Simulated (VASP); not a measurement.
# ZnIn15O23 (a cell with a defect) in VASP: settings compared, part 2 of 2

VASP 6.6.1. Earlier steps stand in the parts before.

## (3) Single point, PBE

Input file INCAR:

```
PREC = Accurate
ENCUT = 520
EDIFF = 1E-6
ISMEAR = 0
SIGMA = 0.01
LREAL = Auto
LASPH = True
NELM = 120
ALGO = Normal
ISIF = 2
LWAVE = False
LCHARG = False
GGA = PE
NELECT = 344.0
NBANDS = 198
GGA_COMPAT = False
```

Input file KPOINTS:

```
Automatic mesh
0
Gamma
  1 1 1
  0.25 0.25 0.25
```

Input file POSCAR:

```
ZnIn15O23
1.0
   -5.1442825144      5.1442825144      5.1442825144
    5.1442825144     -5.1442825144      5.1442825144
    5.1442825144      5.1442825144     -5.1442825144
In Zn O
15 1 23
Direct
    0.2856291974      0.5321128620      0.7411615043
    0.7135614389      0.4676587516      0.2587910980
    0.0053024435      0.5041641001      0.0028551950
   -0.0055164869     -0.0017967906      0.4993273276
    0.7467711821      0.2820027308      0.5348546459
    0.2195058689      0.7088464843      0.4592160798
    0.8046588745      0.0554533063      0.7674298413
    0.2189337396      0.9693310321      0.2533811878
    0.5272890635      0.7373274051      0.2607142336
    0.7492232682      0.7788261746      0.0242321431
    0.4998381082      0.0021788814     -0.0012874985
    0.2562458950      0.2216471131      0.9737878424
    0.4671618865      0.2537674797      0.7190167105
    0.9730132578      0.2548040342      0.2232405763
    0.0299735961      0.7477639291      0.7826451942
    0.4889984291      0.4662299948      0.4882747027
    0.7672667170      0.5410498059      0.5391050793
    0.5082616047      0.2410032720      0.9691564263
    0.7715990564      0.7272540927      0.2597708144
    0.2470052374      0.4745714001      0.4627252848
    0.2725162362      0.0077346384      0.0444767801
    0.4605050166      0.4744329476      0.2460102577
    0.9657857116      0.7314261536      1.0008124591
    0.7386006429      0.2222243872      0.2741425967
    0.9522809427      0.5003691528      0.2294521074
    0.2289916627      0.9634000892      0.5063571102
    0.0537482752      0.2812545251      0.0182355857
    0.0388075477      0.4906777577      0.7643463970
    0.7193754968      0.9831794777      0.9372992302
    0.2845102943      0.7368764356      0.2500608346
    0.9928161447      0.9592541320      0.7317795619
    0.7327429970      0.2700953768      0.7779316805
    0.2619540084      0.7731367293      0.7267529118
    0.2244929365      0.2708614485      0.7337984910
    0.4917666678      0.7644747786      0.0272267720
    0.0019497209      0.0444312680      0.2701405135
    0.7380637555      0.0118779036      0.4946457321
    0.5437669423      0.5344522347      0.7639456739
    0.4634227513      0.2215844945      0.4580112199
```

Potentials or basis: VASP PAW PBE potentials, release 64 (In_d, Zn, O).

Started as:

```console
> cat potpaw_PBE.64/In_d/POTCAR potpaw_PBE.64/Zn/POTCAR potpaw_PBE.64/O/POTCAR > POTCAR
> mpirun -np 1 vasp_std > vasp.out
```

OUTCAR:

```text
PREC = Accurate
   ENCUT = 520
   EDIFF = 1E-6
   ISMEAR = 0
   LREAL = Auto
   LASPH = True
   NELM = 120
   ISIF = 2
   GGA = PE
   NELECT = 344.0

 ion  position               nearest neighbor table
   1  0.286  0.532  0.741-  34 2.18  28 2.20  35 2.23  38 2.23  20 2.24  33 2.27  16 3.35  13 3.37
                             6 3.38  10 3.40  11 3.43  15 3.47  14 3.79   9 3.81   4 3.90   3 3.95
   2  0.714  0.468  0.259-  25 2.16  17 2.19  19 2.19  18 2.24  22 2.24  24 2.31  16 3.30   9 3.34
                            12 3.36   5 3.38  11 3.40  14 3.47   6 3.71  15 3.84   4 3.87  13 3.96
   3  0.005  0.504  0.003-  23 2.17  32 2.20  27 2.21  28 2.21  25 2.23  30 2.28   7 3.27   6 3.33
                            15 3.38   8 3.39   5 3.42  14 3.43   9 3.81  10 3.86  12 3.89  13 3.92
   4  0.994  0.998  0.499-  26 2.20  19 2.21  31 2.22  34 2.22  36 2.23  37 2.32   7 3.36   9 3.41
                             8 3.43  13 3.45  10 3.46  12 3.46   6 3.76   2 3.87   5 3.88  14 3.88
   5  0.747  0.282  0.535-  24 2.17  39 2.20  17 2.24  32 2.25  28 2.26  37 2.28  16 3.24   7 3.38
                             2 3.38  13 3.40  15 3.41   3 3.42   8 3.86   4 3.88  11 3.91  14 3.93
   6  0.220  0.709  0.459-  33 2.12  26 2.13  25 2.14  20 2.19  30 2.19  14 3.31   3 3.33   1 3.38
                             8 3.40   2 3.71   9 3.71   4 3.76  15 3.77  11 3.93  13 3.97
[... 470 lines left out ...]
    184      10.2060      0.00000
 [bands above 184 left out]

------------------------ aborting loop because EDIFF is reached ----------------------------------------

  FORCE on cell =-STRESS in cart. coord.  units (eV):
  Direction    XX          YY          ZZ          XY          YZ          ZX
  --------------------------------------------------------------------------------------
  -------------------------------------------------------------------------------------
  Total      -12.0918560    -12.1368476    -12.3714126     -1.6140640      0.4681770      1.0068604
  in kB      -35.5769837    -35.7093592    -36.3995025     -4.7489426      1.3774831      2.9624116
  external PRESSURE =     -35.8952818 kB  Pullay stress =       0.0000000 kB

 VOLUME and BASIS-vectors are now :
 -----------------------------------------------------------------------------
  energy-cutoff  :      520.00
  volume of cell :      544.55
      direct lattice vectors                 reciprocal lattice vectors
    -5.144282514  5.144282514  5.144282514     0.000000000  0.097195284  0.097195284
     5.144282514 -5.144282514  5.144282514     0.097195284  0.000000000  0.097195284
     5.144282514  5.144282514 -5.144282514     0.097195284  0.097195284  0.000000000

 POSITION                                       TOTAL-FORCE (eV/Angst)
 -----------------------------------------------------------------------------------
      5.08073      2.54476      0.39395         0.010659      0.000502      0.001326
      0.06630      2.59629      4.74524        -0.010324      0.008945      0.004525
      2.58097     -2.55160      2.60615        -0.002912      0.014310     -0.012636
      2.58782      2.54955      7.68226         0.012776     -0.015193      0.000612
      0.36054      5.14234      2.54086        -0.024538      0.007299     -0.000015
      4.87964     -0.15497      2.41337         0.012561      0.004224      0.001136
[... 31 lines left out ...]
      3.88203      3.97787      1.61671        -0.001086      0.002805      0.009930
      1.11205      3.60022      1.16773        -0.019076      0.011692     -0.010792
 -----------------------------------------------------------------------------------
    total drift:                               -0.000588     -0.012376      0.013286

  FREE ENERGIE OF THE ION-ELECTRON SYSTEM (eV)
  ---------------------------------------------------
  free  energy   TOTEN  =      -219.7128190173 eV

  energy  without entropy=     -219.7128190173  energy(sigma->0) =     -219.71281902
```

stdout:

```text
POSCAR found type information on POSCAR InZnO
 POSCAR found :  3 types and      39 ions
 scaLAPACK will be used
 LDA part: xc-table for (Slater+PW92), standard interpolation
 POSCAR, INCAR and KPOINTS ok, starting setup
 FFT: planning ... GRIDC
 FFT: planning ... GRID_SOFT
 FFT: planning ... GRID
 WAVECAR not read
 entering main loop
 the old and the new charge density differ
 old charge density:   345.00000 new  344.00000
    0.428E+01
```

Run time: 4.2 min. Hardware: 1 thread of Intel Xeon Platinum 8488C (Sapphire Rapids), shared host; peak memory 0.71 GiB.

What came out:

- Free energy: -219.7128 eV
- Largest force: 0.031 eV/Å

Forces on the atoms (eV/Å):
```
In   0.011  0.001  0.001
In  -0.010  0.009  0.005
In  -0.003  0.014 -0.013
In   0.013 -0.015  0.001
In  -0.025  0.007  0.000
In   0.013  0.004  0.001
In  -0.010 -0.011 -0.020
In   0.004  0.004  0.002
In   0.006  0.008 -0.003
In  -0.001 -0.005  0.012
In  -0.012 -0.001  0.012
In   0.004 -0.007  0.000
In   0.003  0.013  0.004
In  -0.006 -0.015  0.005
In   0.014 -0.005 -0.006
Zn   0.014 -0.011  0.014
O    0.012 -0.002  0.006
O   -0.006  0.006  0.014
O   -0.011  0.006  0.009
O   -0.003  0.000  0.003
O   -0.003 -0.003 -0.007
O    0.004 -0.012 -0.009
O   -0.002 -0.003 -0.001
O   -0.001  0.010 -0.006
O   -0.006 -0.022 -0.008
O    0.004  0.016  0.005
O    0.013  0.023  0.015
O   -0.012  0.006  0.003
O    0.006  0.004 -0.017
O    0.002 -0.005  0.007
O   -0.010  0.000 -0.005
O    0.005 -0.007 -0.015
O    0.006  0.003  0.001
O    0.008 -0.006 -0.009
O    0.002 -0.015 -0.002
O    0.000  0.008 -0.009
O   -0.002 -0.010  0.011
O   -0.001  0.003  0.010
O   -0.019  0.012 -0.011
```

Caveat: the k points lie up to 0.86 Å⁻¹ apart, too coarse for converged energies, forces and pressures; the cell carries a net charge on a neutralising background, which shifts energy and pressure; the cell is charged against a uniform background, so pressure and absolute levels hang on convention; spin-orbit coupling is left out, which moves the levels of the heavy elements.

## (4) Single point, r2SCAN

Input file POSCAR:

```
ZnIn15O23
1.0
   -5.1442825144      5.1442825144      5.1442825144
    5.1442825144     -5.1442825144      5.1442825144
    5.1442825144      5.1442825144     -5.1442825144
In Zn O
15 1 23
Direct
    0.2868613756      0.5354670654      0.7449299375
    0.7181421577      0.4702937315      0.2570748670
   -0.0004274846      0.4964627794      0.0002546343
   -0.0007536991      0.0015912222      0.5018321371
    0.7492569186      0.2860359186      0.5356595340
    0.2712959653      0.7274242857      0.4759382135
    0.7390146625     -0.0007314822      0.7219462569
    0.2161088893      0.9667192295      0.2516553525
    0.5344580764      0.7480449199      0.2787636653
    0.7495412278      0.7828132536      0.0304494945
    0.4997200366      0.0035624069      0.0038120051
    0.2458820949      0.2204896921      0.9694112085
    0.4670091988      0.2541079364      0.7175716553
    0.9727334212      0.2563424575      0.2186876672
    0.0296359141      0.7496371016      0.7809898885
    0.4910184395      0.4722837254      0.4885749577
    0.7661778191      0.5432393242      0.5384209024
    0.5054825990      0.2406198562      0.9677488988
    0.7729556227      0.7276676556      0.2617822662
    0.2452428590      0.4653953473      0.4633383301
    0.2698781197      0.0090248148      0.0441370062
    0.4577274742      0.4717067842      0.2400383221
    0.9592095840      0.7283846191      0.9959967585
    0.7379789321      0.2322961236      0.2741614299
    0.9702866227      0.5140938859      0.2437611510
    0.2332216974      0.9650034309      0.5081427646
    0.0366040768      0.2674926404      0.0032140292
    0.0387740731      0.4941234714      0.7647038477
    0.7272238374      0.9944502564      0.9633868184
    0.2759691503      0.7352786612      0.2296957958
    0.9879102927      0.9559955547      0.7265019078
    0.7277018796      0.2669704646      0.7728717424
    0.2653080018      0.7747520215      0.7300509329
    0.2277591384      0.2748253573      0.7362224252
    0.4905327806      0.7632088296      0.0341577703
    0.0090843606      0.0472761916      0.2731017530
    0.7601254279      0.0340855272      0.4811562386
    0.5451758067      0.5374123060      0.7684044905
    0.4625817977      0.2236755676      0.4547936312
```

Input file INCAR.step1:

```
PREC = Accurate
ENCUT = 580
ISMEAR = -1
SIGMA = 0.01
LREAL = Auto
LASPH = True
NELM = 120
NBANDS = 198
NELECT = 346.0
GGA = PE
ALGO = Normal
EDIFF = 1E-5
LWAVE = True
LCHARG = False
GGA_COMPAT = False
```

Input file INCAR.step2:

```
PREC = Accurate
ENCUT = 580
EDIFF = 1E-6
ISMEAR = -1
SIGMA = 0.01
LREAL = Auto
LASPH = True
NELM = 120
ALGO = Normal
ISIF = 2
LWAVE = False
LCHARG = False
METAGGA = R2SCAN
LMIXTAU = True
NBANDS = 198
NELECT = 346.0
ISTART = 1
GGA_COMPAT = False
```

KPOINTS is that of step 3.

Started as:

```console
> cat potpaw_PBE.64/In_d/POTCAR potpaw_PBE.64/Zn/POTCAR potpaw_PBE.64/O/POTCAR > POTCAR
> cp INCAR.step1 INCAR
> mpirun -np 1 vasp_std > vasp.out
> cp INCAR.step2 INCAR
> mpirun -np 1 vasp_std > vasp.out
```

Run time: 17 min. Hardware: 1 thread of Intel Xeon Platinum 8488C (Sapphire Rapids), shared host; peak memory 0.87 GiB.

The run converged. Its results:

```
Free energy   : -547.4123 eV
Largest force : 0.131 eV/Å
```

Forces in eV/Å, atoms in the order of the input:
```
In   0.003  0.019  0.022
In   0.018  0.014 -0.011
In  -0.004 -0.014 -0.005
In   0.005  0.001 -0.006
In   0.026 -0.018 -0.020
In   0.037 -0.067 -0.054
In   0.079  0.050  0.091
In   0.013  0.005  0.010
In  -0.029 -0.045  0.052
In   0.005 -0.010  0.008
In  -0.015  0.008 -0.002
In  -0.023 -0.013 -0.019
In  -0.006 -0.027  0.026
In  -0.021 -0.018 -0.010
In  -0.001 -0.002 -0.009
Zn  -0.079  0.059 -0.065
O   -0.059  0.058  0.003
O    0.014 -0.017 -0.032
O    0.031 -0.021 -0.023
O    0.044 -0.047 -0.025
O   -0.037 -0.014 -0.008
O   -0.060 -0.025  0.041
O    0.019  0.036  0.017
O    0.027 -0.037  0.018
O   -0.053  0.004 -0.032
O   -0.005 -0.041  0.012
O    0.020  0.019  0.031
O    0.025 -0.020  0.024
O    0.047  0.031  0.000
O    0.000 -0.003 -0.029
O   -0.011  0.029  0.051
O   -0.002 -0.021  0.037
O   -0.009  0.033 -0.029
O   -0.030  0.016  0.020
O   -0.017  0.015  0.027
O   -0.002 -0.010 -0.030
O   -0.002  0.026  0.024
O    0.048  0.021 -0.064
O    0.005  0.026 -0.040
```

Levels at points of the mesh, in eV from the Fermi level:
```
           k point  band 169  band 170  band 171  band 172  band 173  band 174  band 175  band 176  band 177  band 178
(0.25, 0.25, 0.25)     -2.08     -2.06     -2.02     -1.86     -0.29      1.66      1.71      1.93      3.01      3.19
```

Caveat: the k points lie up to 0.86 Å⁻¹ apart, too coarse for converged energies, forces and pressures; the cell carries a net charge on a neutralising background, which shifts energy and pressure; the cell is charged against a uniform background, so pressure and absolute levels hang on convention; the PAW data sets were made with another functional, which shifts forces and pressure a little; spin-orbit coupling is left out, which moves the levels of the heavy elements.
